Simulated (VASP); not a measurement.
# Ca3GeN (Pm-3m) in VASP: further runs

Runs on Ca3GeN. Level: r2SCAN. Tasks: single point.

Program: VASP 6.6.1. These are calculated values, not measurements. Logs are shortened: lines on timing, memory, paths and dates and some standing lists are left out, and cuts for length are marked.

**1. The cell of the first run**

Symmetry: Pm-3m, No. 221, cubic system. The conventional cell has a = 4.840 Å, b = 4.840 Å, c = 4.840 Å, α = 90.00°, β = 90.00°, γ = 90.00°. Within 3.2 Å of Ca (site symmetry 4/mmm) lie 2 N at 2.42 Å. Within 4.5 Å of Ge (site symmetry m-3m) lie 12 Ca at 3.42 Å and 8 N at 4.19 Å. N (site symmetry m-3m) has 6 Ca at 2.42 Å within 3.2 Å.

**2. Single point, r2SCAN**

Contents of POSCAR:

```
Ca3GeN
1.0
    4.8404137054      0.0000000000      0.0000000000
    0.0000000000      4.8404137054      0.0000000000
    0.0000000000      0.0000000000      4.8404137054
Ca Ge N
3 1 1
Direct
    0.0000000000      0.5000000000      0.5000000000
    0.5000000000      0.0000000000      0.5000000000
    0.5000000000      0.5000000000      0.0000000000
    0.0000000000      0.0000000000      0.0000000000
    0.5000000000      0.5000000000      0.5000000000
```

Contents of INCAR.step1:

```
PREC = Accurate
ENCUT = 520
ISMEAR = -1
SIGMA = 0.1
LREAL = F
LASPH = T
NELM = 60
NBANDS = 32
GGA = PE
ALGO = Normal
EDIFF = 1E-4
LWAVE = T
LCHARG = F
```

Contents of INCAR.step2:

```
PREC = Accurate
ENCUT = 520
EDIFF = 1E-7
ISMEAR = -1
SIGMA = 0.1
LREAL = F
LASPH = T
NELM = 60
ALGO = Normal
ISIF = 2
LWAVE = F
LCHARG = T
METAGGA = R2SCAN
LMIXTAU = T
LELF = T
LVHAR = T
NBANDS = 32
ISTART = 1
```

Contents of KPOINTS:

```
Automatic mesh
0
Gamma
  5 5 5
```

Potentials or basis: VASP PAW PBE potentials, release 64 (Ca_sv, Ge_d, N).

Started as:

```console
$ cat potpaw_PBE.64/Ca_sv/POTCAR potpaw_PBE.64/Ge_d/POTCAR potpaw_PBE.64/N/POTCAR > POTCAR
$ cp INCAR.step1 INCAR
$ mpirun -np 1 vasp_std > vasp.out
$ cp INCAR.step2 INCAR
$ mpirun -np 1 vasp_std > vasp.out
```

OUTCAR:

```text
PREC = Accurate
   ENCUT = 520
   EDIFF = 1E-7
   ISMEAR = -1
   LREAL = F
   LASPH = T
   NELM = 60
   ISIF = 2
   METAGGA = R2SCAN
   ISTART = 1

 ion  position               nearest neighbor table
   1  0.000  0.500  0.500-   5 2.42   5 2.42
   2  0.500  0.000  0.500-   5 2.42   5 2.42
   3  0.500  0.500  0.000-   5 2.42   5 2.42
   4  0.000  0.000  0.000-
   5  0.500  0.500  0.500-   1 2.42   2 2.42   3 2.42   3 2.42   2 2.42   1 2.42

  LATTYP: Found a simple cubic cell.
 ALAT       =     4.8404137054

  Lattice vectors:

 A1 = (   4.8404137054,   0.0000000000,   0.0000000000)
 A2 = (   0.0000000000,   4.8404137054,   0.0000000000)
 A3 = (   0.0000000000,   0.0000000000,   4.8404137054)

Analysis of symmetry for initial positions (statically):
=====================================================================
 Subroutine PRICEL returns:
 Original cell was already a primitive cell.

 Routine SETGRP: Setting up the symmetry group for a
 simple cubic supercell.

 Subroutine GETGRP returns: Found 48 space group operations
 (whereof 48 operations were pure point group operations)
 out of a pool of 48 trial point group operations.

The static configuration has the point symmetry O_h .

Analysis of symmetry for dynamics (positions and initial velocities):
=====================================================================
 Subroutine PRICEL returns:
 Original cell was already a primitive cell.

 Routine SETGRP: Setting up the symmetry group for a
 simple cubic supercell.

 Subroutine GETGRP returns: Found 48 space group operations
 (whereof 48 operations were pure point group operations)
 out of a pool of 48 trial point group operations.

The dynamic configuration has the point symmetry O_h .

 Subroutine INISYM returns: Found 48 space group operations
 (whereof 48 operations are pure point group operations),
 and found     1 'primitive' translations

----------------------------------------------------------------------------------------

                                     Primitive cell

  volume of cell :     113.4090

  direct lattice vectors                    reciprocal lattice vectors
     4.840413705  0.000000000  0.000000000     0.206593911  0.000000000  0.000000000
     0.000000000  4.840413705  0.000000000     0.000000000  0.206593911  0.000000000
     0.000000000  0.000000000  4.840413705     0.000000000  0.000000000  0.206593911

  length of vectors
     4.840413705  4.840413705  4.840413705     0.206593911  0.206593911  0.206593911

  position of ions in fractional coordinates (direct lattice)
     0.000000000  0.500000000  0.500000000
     0.500000000  0.000000000  0.500000000
     0.500000000  0.500000000  0.000000000
     0.000000000  0.000000000  0.000000000
     0.500000000  0.500000000  0.500000000

  ion indices of the primitive-cell ions
   primitive index   ion index
                 1           1
                 2           2
                 3           3
                 4           4
                 5           5

----------------------------------------------------------------------------------------

 KPOINTS: Automatic mesh

Automatic generation of k-mesh.
 Grid dimensions read from file:
 generate k-points for:    5    5    5

 Generating k-lattice:

  Cartesian coordinates                     Fractional coordinates (reciprocal lattice)
     0.041318782  0.000000000  0.000000000     0.200000000  0.000000000  0.000000000
     0.000000000  0.041318782  0.000000000     0.000000000  0.200000000  0.000000000
     0.000000000  0.000000000  0.041318782     0.000000000  0.000000000  0.200000000

  Length of vectors
     0.041318782  0.041318782  0.041318782

  Shift w.r.t. Gamma in fractional coordinates (k-lattice)
     0.000000000  0.000000000  0.000000000

 Subroutine IBZKPT returns following result:
 ===========================================

 Found     10 irreducible k-points:

 Following reciprocal coordinates:
            Coordinates               Weight
  0.000000  0.000000  0.000000      1.000000
  0.200000  0.000000  0.000000      6.000000
  0.400000  0.000000  0.000000      6.000000
  0.200000  0.200000  0.000000     12.000000
  0.400000  0.200000  0.000000     24.000000
  0.400000  0.400000  0.000000     12.000000
  0.200000  0.200000  0.200000      8.000000
  0.400000  0.200000  0.200000     24.000000
  0.400000  0.400000  0.200000     24.000000
  0.400000  0.400000  0.400000      8.000000
   k-points           NKPTS =     10   k-points in BZ     NKDIM =     10   number of bands    NBANDS=     32
   number of dos      NEDOS =    301   number of ions     NIONS =      5
   total plane-waves  NPLWV =  46656
   dimension x,y,z NGX =    36 NGY =   36 NGZ =   36
   dimension x,y,z NGXF=    72 NGYF=   72 NGZF=   72
   ions per type =               3   1   1
   NGX,Y,Z   is equivalent  to a cutoff of  12.36, 12.36, 12.36 a.u.
   NGXF,Y,Z  is equivalent  to a cutoff of  24.73, 24.73, 24.73 a.u.
 SYSTEM =  unknown system
   PREC   = accura    normal or accurate (medium, high low for compatibility)
   ISTART =      1    job   : 0-new  1-cont  2-samecut
   ICHARG =      0    charge: 1-file 2-atom 10-const
   ISPIN  =      1    spin polarized calculation?
   LNONCOLLINEAR =      F non collinear calculations
   LSORBIT =      F    spin-orbit coupling
   LASPH  =      T    aspherical Exc in radial PAW
   ENCUT  =  520.0 eV  38.22 Ry    6.18 a.u.   9.00  9.00  9.00*2*pi/ulx,y,z
   NELM   =     60;   NELMIN=  2; NELMDL=  0     # of ELM steps
   EDIFF  = 0.1E-06   stopping-criterion for ELM
   LREAL  =      F    real-space projection
   EDIFFG = 0.1E-05   stopping-criterion for IOM
   NSW    =      0    number of steps for IOM
   IBRION =     -1    ionic relax: 0-MD 1-quasi-New 2-CG
   NFREE  =      0    steps in history (QN), initial steepest desc. (CG)
   ISIF   =      2    stress and relaxation
   ISYM   =      2    0-nonsym 1-usesym 2-fastsym
   POTIM  = 0.5000    time-step for ionic-motion
   TEBEG  =    0.0;   TEEND  =   0.0 temperature during run
   PSTRESS=    0.0 pullay stress
   NELECT =      49.0000    total number of electrons
   NUPDOWN=      -1.0000    fix difference up-down
   EMIN   =  10.00;   EMAX   =-10.00  energy-range for DOS
   EFERMI =   0.00;   METHOD = LEGACY
   ISMEAR =    -1;   SIGMA  =   0.10  broadening in eV -4-tet -1-fermi 0-gaus
   EFERMI_NEDOS =   21; number of points for ismear=-14 and -15
   IALGO  =     38    algorithm
   IMIX   =      4    mixing-type and parameters
     AMIX     =   0.40;   BMIX     =  1.00
     AMIX_MAG =   1.60;   BMIX_MAG =  1.00
  volume/ion in A,a.u.               =      22.68       153.06
  Fermi-wavevector in a.u.,A,eV,Ry     =   1.237631  2.338783 20.840445  1.531730
  Thomas-Fermi vector in A             =   2.372190
   LORBIT       =      0    0 simple, 1 ext, 2 COOP (PROOUT), +10 PAW based schemes
   METAGGA = R2SCAN    functional components
   LHFCALC =     F    Hartree Fock is set to
   AEXX    =    0.0000 exact exchange contribution
   IVDW    =     0    specifies the selected vdW correction
   LEPSILON=     F    determine dielectric tensor
   LRPA    =     F    only Hartree local field effects (RPA)
 non-spin polarized calculation
  energy-cutoff  :      520.00
  volume of cell :      113.41
 maximum number of plane-waves:      3070
 NGX is ok and might be reduce to    36
   NGX = 17   NGY = 17   NGZ = 17

 number of electron      48.9999957 magnetization

 Free energy of the ion-electron system (eV)
  ---------------------------------------------------
  ext. energy  EPLUGINS =         0.00000000
  ---------------------------------------------------
  free energy    TOTEN  =       -48.48618362 eV

  energy without entropy =      -48.38396671  energy(sigma->0) =      -48.43507517

 E-fermi :   2.8941     XC(G=0): -10.0041

 val. band max:        2.8914494610   @ k =   0.2000   0.2000   0.0000
 cond. band min:       2.9012697377   @ k =   0.4000   0.2000   0.0000
 fundamental gap:      0.0098202768
 Fermi energy:         2.8940798266

 k-point     1 :       0.0000    0.0000    0.0000
  band No.  band energies     occupation
      1     -38.6970      2.00000
      2     -38.6165      2.00000
      3     -38.6165      2.00000
      4     -20.8718      2.00000
      5     -20.8718      2.00000
      6     -20.8718      2.00000
[... 24 lines left out ...]
     31       5.7054      0.00000
     32       8.2439      0.00000

 k-point     2 :       0.2000    0.0000    0.0000
  band No.  band energies     occupation
      1     -38.6902      2.00000
      2     -38.6231      2.00000
      3     -38.6164      2.00000
      4     -20.8723      2.00000
      5     -20.8723      2.00000
      6     -20.8718      2.00000
[... 24 lines left out ...]
     31       6.8801      0.00000
     32       7.9463      0.00000

 k-point     3 :       0.4000    0.0000    0.0000
  band No.  band energies     occupation
      1     -38.6744      2.00000
      2     -38.6386      2.00000
      3     -38.6163      2.00000
      4     -20.8731      2.00000
      5     -20.8731      2.00000
      6     -20.8718      2.00000
[... 24 lines left out ...]
     31       7.5354      0.00000
     32       7.5354      0.00000

 k-point     4 :       0.2000    0.2000    0.0000
  band No.  band energies     occupation
      1     -38.6839      2.00000
      2     -38.6255      2.00000
      3     -38.6200      2.00000
      4     -20.8725      2.00000
      5     -20.8723      2.00000
      6     -20.8723      2.00000
[... 164 lines left out ...]
     31       7.2708      0.00000
     32       8.2149      0.00000

 k-point     9 :       0.4000    0.4000    0.2000
  band No.  band energies     occupation
      1     -38.6536      2.00000
      2     -38.6400      2.00000
      3     -38.6344      2.00000
      4     -20.8727      2.00000
      5     -20.8727      2.00000
      6     -20.8723      2.00000
[... 24 lines left out ...]
     31       7.5885      0.00000
     32       7.9529      0.00000

 k-point    10 :       0.4000    0.4000    0.4000
  band No.  band energies     occupation
      1     -38.6476      2.00000
      2     -38.6399      2.00000
      3     -38.6399      2.00000
      4     -20.8722      2.00000
      5     -20.8722      2.00000
      6     -20.8722      2.00000
[... 24 lines left out ...]
     31       7.5891      0.00000
     32       7.6124      0.00000

------------------------ aborting loop because EDIFF is reached ----------------------------------------

  FORCE on cell =-STRESS in cart. coord.  units (eV):
  Direction    XX          YY          ZZ          XY          YZ          ZX
  --------------------------------------------------------------------------------------
  -------------------------------------------------------------------------------------
  Total       -0.9070661     -0.9070661     -0.9070661      0.0000000      0.0000000      0.0000000
  in kB      -12.8145118    -12.8145118    -12.8145118      0.0000000      0.0000000      0.0000000
  external PRESSURE =     -12.8145118 kB  Pullay stress =       0.0000000 kB

 VOLUME and BASIS-vectors are now :
 -----------------------------------------------------------------------------
  energy-cutoff  :      520.00
  volume of cell :      113.41
      direct lattice vectors                 reciprocal lattice vectors
     4.840413705  0.000000000  0.000000000     0.206593911  0.000000000  0.000000000
     0.000000000  4.840413705  0.000000000     0.000000000  0.206593911  0.000000000
     0.000000000  0.000000000  4.840413705     0.000000000  0.000000000  0.206593911

 POSITION                                       TOTAL-FORCE (eV/Angst)
 -----------------------------------------------------------------------------------
      0.00000      2.42021      2.42021         0.000000      0.000000      0.000000
      2.42021      0.00000      2.42021         0.000000      0.000000      0.000000
      2.42021      2.42021      0.00000         0.000000      0.000000      0.000000
      0.00000      0.00000      0.00000         0.000000      0.000000      0.000000
      2.42021      2.42021      2.42021         0.000000      0.000000      0.000000
 -----------------------------------------------------------------------------------
    total drift:                                0.000000      0.000000      0.000000

  FREE ENERGIE OF THE ION-ELECTRON SYSTEM (eV)
  ---------------------------------------------------
  free  energy   TOTEN  =       -48.4861836244 eV

  energy  without entropy=      -48.3839667096  energy(sigma->0) =      -48.43507517
```

Run time: 98 s. Hardware: 1 thread of AMD EPYC 9R45 (Zen 5), shared host; peak memory 0.2 GiB.

What came out:

```yaml
Free_energy: -48.4862 eV
Pressure: -1.3 GPa
Band_gap_on_the_k_mesh: zero (an odd number of electrons rules out a gap without spin polarisation)
```

Caveat: the PAW data sets were made with another functional, which shifts forces and pressure a little.

**3. Single point, r2SCAN**

This run uses another cell than the first one, of 23.26 Å³/atom.

POSCAR: that of step 2 with these lines changed.

```diff
@@ -2,5 +2,5 @@
 1.0
-    4.8404137054      0.0000000000      0.0000000000
-    0.0000000000      4.8404137054      0.0000000000
-    0.0000000000      0.0000000000      4.8404137054
+    4.8809211427      0.0000000000      0.0000000000
+    0.0000000000      4.8809211427      0.0000000000
+    0.0000000000      0.0000000000      4.8809211427
 Ca Ge N
```

Contents of INCAR.step1:

```
PREC = Accurate
ENCUT = 520
ISMEAR = -1
SIGMA = 0.1
LREAL = False
LASPH = True
NELM = 100
NBANDS = 32
GGA = PE
ALGO = Normal
EDIFF = 1E-4
LWAVE = True
LCHARG = False
```

Contents of INCAR.step2:

```
PREC = Accurate
ENCUT = 520
EDIFF = 1E-6
ISMEAR = -1
SIGMA = 0.1
LREAL = False
LASPH = True
NELM = 100
ALGO = Normal
ISIF = 2
LWAVE = False
LCHARG = True
METAGGA = R2SCAN
LMIXTAU = True
LELF = True
LVHAR = True
NBANDS = 32
ISTART = 1
```

KPOINTS is that of step 2.

Potentials or basis: VASP PAW PBE potentials, release 64 (Ca_sv, Ge_d, N).

Started as:

```console
$ cat potpaw_PBE.64/Ca_sv/POTCAR potpaw_PBE.64/Ge_d/POTCAR potpaw_PBE.64/N/POTCAR > POTCAR
$ cp INCAR.step1 INCAR
$ mpirun -np 1 vasp_std > vasp.out
$ cp INCAR.step2 INCAR
$ mpirun -np 1 vasp_std > vasp.out
```

Wall time 83 s (1 thread of AMD EPYC 9R45 (Zen 5), shared host); peak memory 0.2 GiB.

Results (log left out):

- Free energy: -48.4529 eV
- Pressure: -2.6 GPa
- Band gap on the k mesh: zero (an odd number of electrons rules out a gap without spin polarisation)

Levels at points of the mesh, in eV from the Fermi level:
```csv
k point,band 20,band 21,band 22,band 23,band 24,band 25,band 26,band 27,band 28,band 29
"(0.00, 0.00, 0.00)",-0.79,-0.79,-0.79,0.98,0.98,0.98,1.43,1.43,2.54,2.54
```

Caveat: the PAW data sets were made with another functional, which shifts forces and pressure a little.
